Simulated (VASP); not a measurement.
# K2PdC2 (K2PdC2 (P-3m1)) (P-1) in VASP: single point with PBEsol

Aim: the single point of K2PdC2 (K2PdC2 (P-3m1)) with PBEsol.

All numbers are computed with VASP 6.6.1; they aren't measurements. Logs are shortened: lines on timing, memory, paths and dates and some standing lists are left out, and cuts for length are marked.

## 1. The cell of the first run

The typed cell holds 15 atoms: a = 4.959 Å, b = 14.878 Å, c = 5.187 Å, α = 90.00°, β = 90.00°, γ = 120.00°.

## 2. Single point, PBEsol

The input, INCAR:

```
ALGO = Normal
EDIFF = 1E-6
ENCUT = 520
GGA = PS
ISIF = 2
ISMEAR = -1
LASPH = True
LCHARG = False
LREAL = Auto
LWAVE = False
NBANDS = 67
NELM = 60
PREC = Accurate
SIGMA = 0.01
```

The input, KPOINTS:

```
k-points
0
Gamma
  2 1 2
```

The input, POSCAR:

```
K2PdC2
1.0
    4.9592376900     -0.0000000300      0.0000000000
   -7.4388564600     12.8844775100      0.0000000000
    0.0000000000      0.0000000000      5.1871828200
K Pd C
6 3 6
Direct
    0.6660366108      0.1107630635      0.7240411239
    0.3339633892      0.2225702698      0.2759588761
    0.6660366108      0.4440963968      0.7240411239
    0.3339633892      0.5559036032      0.2759588761
    0.6660366108      0.7774297302      0.7240411239
    0.3339633892      0.8892369365      0.2759588761
    0.0000000000      0.0000000000      0.0000000000
    0.0000000000      0.3333333333      0.0000000000
    0.0000000000      0.6666666667      0.0000000000
    0.0001184721      0.0000617335      0.3797883693
    0.0001184721      0.3333950668      0.3797883693
    0.0001184721      0.6667284002      0.3797883693
    0.9998815279     -0.0000617335      0.6202116307
    0.9998815279      0.3332715998      0.6202116307
    0.9998815279      0.6666049332      0.6202116307
```

Potentials or basis: VASP PAW PBE potentials, release 64 (K_sv, Pd, C).

Launch:

```
> cat potpaw_PBE.64/K_sv/POTCAR potpaw_PBE.64/Pd/POTCAR potpaw_PBE.64/C/POTCAR > POTCAR
> mpirun -np 1 vasp_std > vasp.out
```

OUTCAR:

```text
EDIFF = 1E-6
   ENCUT = 520
   GGA = PS
   ISIF = 2
   ISMEAR = -1
   LASPH = True
   LREAL = Auto
   NELM = 60
   PREC = Accurate

 ion  position               nearest neighbor table
   1  0.666  0.111  0.724-  13 2.91  13 2.91  14 2.92   7 3.20   7 3.20   8 3.21   6 3.68   2 3.69
                             2 3.69
   2  0.334  0.223  0.276-  11 2.91  11 2.91  10 2.92   8 3.20   8 3.20   7 3.21   3 3.68   1 3.69
                             1 3.69
   3  0.666  0.444  0.724-  14 2.91  14 2.91  15 2.92   8 3.20   8 3.20   9 3.21   2 3.68   4 3.69
                             4 3.69
   4  0.334  0.556  0.276-  12 2.91  12 2.91  11 2.92   9 3.20   9 3.20   8 3.21   5 3.68   3 3.69
                             3 3.69
   5  0.666  0.777  0.724-  15 2.91  15 2.91  13 2.92   9 3.20   9 3.20   7 3.21   4 3.68   6 3.69
                             6 3.69
   6  0.334  0.889  0.276-  10 2.91  10 2.91  12 2.92   7 3.20   7 3.20   9 3.21   1 3.68   5 3.69
                             5 3.69
   7  0.000  0.000  0.000-  10 1.97  13 1.97   1 3.20   6 3.20   6 3.20   1 3.20   2 3.21   5 3.21
[... 5 lines left out ...]
  10  0.000  0.000  0.380-  13 1.25   7 1.97   6 2.91   6 2.91   2 2.92
  11  0.000  0.333  0.380-  14 1.25   8 1.97   2 2.91   2 2.91   4 2.92
  12  0.000  0.667  0.380-  15 1.25   9 1.97   4 2.91   4 2.91   6 2.92
  13  1.000  1.000  0.620-  10 1.25   7 1.97   1 2.91   1 2.91   5 2.92
  14  1.000  0.333  0.620-  11 1.25   8 1.97   3 2.91   3 2.91   1 2.92
  15  1.000  0.667  0.620-  12 1.25   9 1.97   5 2.91   5 2.91   3 2.92

  LATTYP: Found a base centered orthorhombic cell.
 ALAT       =     4.9592376900
 B/A-ratio  =     5.1961524212
 C/A-ratio  =     1.0459637437

  Lattice vectors:

 A1 = (   2.4796187700, -12.8844774800,   0.0000000000)
 A2 = (   2.4796189200,  12.8844774500,   0.0000000000)
 A3 = (   0.0000000000,   0.0000000000,   5.1871828200)

Analysis of symmetry for initial positions (statically):
=====================================================================
 Subroutine PRICEL returns following result:

  LATTYP: Found a hexagonal cell.
 ALAT       =     4.9592376900
 C/A-ratio  =     1.0459637437

  Lattice vectors:

 A1 = (   4.9592376900,  -0.0000000300,   0.0000000000)
 A2 = (  -2.4796188198,   4.2948258362,   0.0000000000)
 A3 = (   0.0000000000,   0.0000000000,   5.1871828200)

   3 primitive cells build up your supercell.

 Routine SETGRP: Setting up the symmetry group for a
 base centered orthorhombic supercell.

 Subroutine GETGRP returns: Found  2 space group operations
 (whereof  2 operations were pure point group operations)
[... 151 lines left out ...]
   IALGO  =     38    algorithm
   IMIX   =      4    mixing-type and parameters
     AMIX     =   0.40;   BMIX     =  1.00
     AMIX_MAG =   1.60;   BMIX_MAG =  1.00
  volume/ion in A,a.u.               =      22.10       149.11
  Fermi-wavevector in a.u.,A,eV,Ry     =   1.126536  2.128844 17.266920  1.269083
  Thomas-Fermi vector in A             =   2.263218
   LORBIT       =      0    0 simple, 1 ext, 2 COOP (PROOUT), +10 PAW based schemes
   GGA     = PS    functional components
   LHFCALC =     F    Hartree Fock is set to
   AEXX    =    0.0000 exact exchange contribution
   IVDW    =     0    specifies the selected vdW correction
   LEPSILON=     F    determine dielectric tensor
   LRPA    =     F    only Hartree local field effects (RPA)
 non-spin polarized calculation
  energy-cutoff  :      520.00
  volume of cell :      331.45
 maximum number of plane-waves:      8989
 NGX is ok and might be reduce to    40
   NGX = 19   NGY = 55   NGZ = 19

 number of electron     108.0000010 magnetization

 Free energy of the ion-electron system (eV)
  ---------------------------------------------------
  ext. energy  EPLUGINS =         0.00000000
  ---------------------------------------------------
  free energy    TOTEN  =       -80.64756785 eV

  energy without entropy =      -80.64756785  energy(sigma->0) =      -80.64756785

 E-fermi :   1.7746     XC(G=0):  -8.6685

 val. band max:        1.4424462038   @ k =   0.0000   0.0000   0.5000
 cond. band min:       2.7516407602   @ k =   0.5000  -0.0000   0.5000
 fundamental gap:      1.3091945565
 Fermi energy:         1.7746171727

 k-point     1 :       0.0000    0.0000    0.0000
  band No.  band energies     occupation
      1     -28.2782      2.00000
      2     -28.2634      2.00000
      3     -28.2634      2.00000
      4     -28.2290      2.00000
      5     -28.2290      2.00000
      6     -28.2172      2.00000
[... 265 lines left out ...]
     65       6.6243      0.00000
     66       6.6470      0.00000
 [bands above 66 left out]

------------------------ aborting loop because EDIFF is reached ----------------------------------------

  FORCE on cell =-STRESS in cart. coord.  units (eV):
  Direction    XX          YY          ZZ          XY          YZ          ZX
  --------------------------------------------------------------------------------------
  -------------------------------------------------------------------------------------
  Total        3.5329730      2.6401924     15.6122595      0.0425946      0.1482906      0.0035009
  in kB       17.0780235     12.7624154     75.4680371      0.2058978      0.7168215      0.0169228
  external PRESSURE =      35.1028253 kB  Pullay stress =       0.0000000 kB

 VOLUME and BASIS-vectors are now :
 -----------------------------------------------------------------------------
  energy-cutoff  :      520.00
  volume of cell :      331.45
      direct lattice vectors                 reciprocal lattice vectors
     4.959237690 -0.000000030  0.000000000     0.201643895  0.116419155  0.000000000
    -7.438856460 12.884477510  0.000000000     0.000000000  0.077612771  0.000000000
     0.000000000  0.000000000  5.187182820     0.000000000  0.000000000  0.192782872

 POSITION                                       TOTAL-FORCE (eV/Angst)
 -----------------------------------------------------------------------------------
      2.47908      1.42712      3.75573        -0.002520      0.000899     -0.028305
      0.00054      2.86770      1.43145         0.002520     -0.000899      0.028305
     -0.00054      5.72195      3.75573        -0.002520      0.000899     -0.028305
     -2.47908      7.16253      1.43145         0.002520     -0.000899      0.028305
     -2.48015     10.01678      3.75573        -0.002520      0.000899     -0.028305
     -4.95870     11.45735      1.43145         0.002520     -0.000899      0.028305
      0.00000      0.00000      0.00000        -0.000000      0.000000      0.000000
     -2.47962      4.29483      0.00000        -0.000000      0.000000      0.000000
     -4.95924      8.58965      0.00000        -0.000000      0.000000      0.000000
      0.00013      0.00080      1.97003         0.000947      0.006800     -0.404318
     -2.47949      4.29562      1.97003         0.000947      0.006800     -0.404318
     -4.95911      8.59045      1.97003         0.000947      0.006800     -0.404318
     -2.47975     12.88368      3.21715        -0.000947     -0.006800      0.404318
      2.47949      4.29403      3.21715        -0.000947     -0.006800      0.404318
     -0.00013      8.58886      3.21715        -0.000947     -0.006800      0.404318
 -----------------------------------------------------------------------------------
    total drift:                               -0.000000      0.000000     -0.000000

  FREE ENERGIE OF THE ION-ELECTRON SYSTEM (eV)
  ---------------------------------------------------
  free  energy   TOTEN  =       -80.6475678526 eV

  energy  without entropy=      -80.6475678526  energy(sigma->0) =      -80.64756785
```

OSZICAR:

```text
N       E                     dE             d eps       ncg     rms          rms(c)
DAV:   1     0.814746096126E+03    0.81475E+03   -0.50233E+04   536   0.147E+03
DAV:   2    -0.179488700149E+02   -0.83269E+03   -0.80042E+03   628   0.397E+02
DAV:   3    -0.902009198772E+02   -0.72252E+02   -0.71709E+02   720   0.105E+02
DAV:   4    -0.931255906661E+02   -0.29247E+01   -0.29146E+01   808   0.205E+01
DAV:   5    -0.933280409757E+02   -0.20245E+00   -0.20238E+00   856   0.365E+00    0.245E+01
DAV:   6    -0.816675317384E+02    0.11661E+02   -0.28524E+01   658   0.173E+01    0.116E+01
DAV:   7    -0.807306561419E+02    0.93688E+00   -0.12456E+01   640   0.108E+01    0.916E+00
DAV:   8    -0.806713591290E+02    0.59297E-01   -0.14821E+00   736   0.416E+00    0.475E+00
DAV:   9    -0.806408000187E+02    0.30559E-01   -0.24210E-01   677   0.203E+00    0.580E-01
DAV:  10    -0.806442829956E+02   -0.34830E-02   -0.21602E-02   632   0.532E-01    0.272E-01
DAV:  11    -0.806462925072E+02   -0.20095E-02   -0.49853E-03   768   0.225E-01    0.146E-01
DAV:  12    -0.806475154706E+02   -0.12230E-02   -0.17640E-03   608   0.162E-01    0.396E-02
DAV:  13    -0.806475223360E+02   -0.68654E-05   -0.12097E-04   776   0.424E-02    0.168E-02
DAV:  14    -0.806475661407E+02   -0.43805E-04   -0.73163E-05   616   0.275E-02    0.572E-03
DAV:  15    -0.806475675983E+02   -0.14576E-05   -0.41053E-06   632   0.681E-03    0.279E-03
DAV:  16    -0.806475678526E+02   -0.25428E-06   -0.76974E-07   448   0.310E-03
   1 F= -.80647568E+02 E0= -.80647568E+02  d E =-.133671E-14
```

Wall time 5.4 min (1 thread of AMD EPYC, shared host); peak memory 0.4 GiB.

What came out:

```yaml
Free_energy: -80.6476 eV
Pressure: 3.5 GPa
Largest_force: 0.404 eV/Å
Band_gap_on_the_k_mesh: 1.31 eV
```

Forces on the atoms (eV/Å):
```
K   -0.003  0.001 -0.028
K    0.003 -0.001  0.028
K   -0.003  0.001 -0.028
K    0.003 -0.001  0.028
K   -0.003  0.001 -0.028
K    0.003 -0.001  0.028
Pd   0.000  0.000  0.000
Pd   0.000  0.000  0.000
Pd   0.000  0.000  0.000
C    0.001  0.007 -0.404
C    0.001  0.007 -0.404
C    0.001  0.007 -0.404
C   -0.001 -0.007  0.404
C   -0.001 -0.007  0.404
C   -0.001 -0.007  0.404
```

Levels at points of the mesh, in eV from the valence-band top:
```tsv
k point	band 52	band 53	band 54	band 55	band 56	band 57
(0.00, 0.00, 0.00)	-1.13	-0.78	-0.78	2.87	2.87	3.76
(0.50, 0.00, 0.00)	-0.55	-0.55	-0.52	2.50	2.65	2.65
(0.00, 0.00, 0.50)	-0.03	0.00	0.00	1.65	1.65	2.58
(0.50, 0.00, 0.50)	-0.05	-0.04	-0.04	1.31	1.55	1.55
```

Caveat: the k points lie up to 0.73 Å⁻¹ apart; the PAW data sets were made with another functional, which shifts forces and pressure a little. A k mesh can miss the band edges.
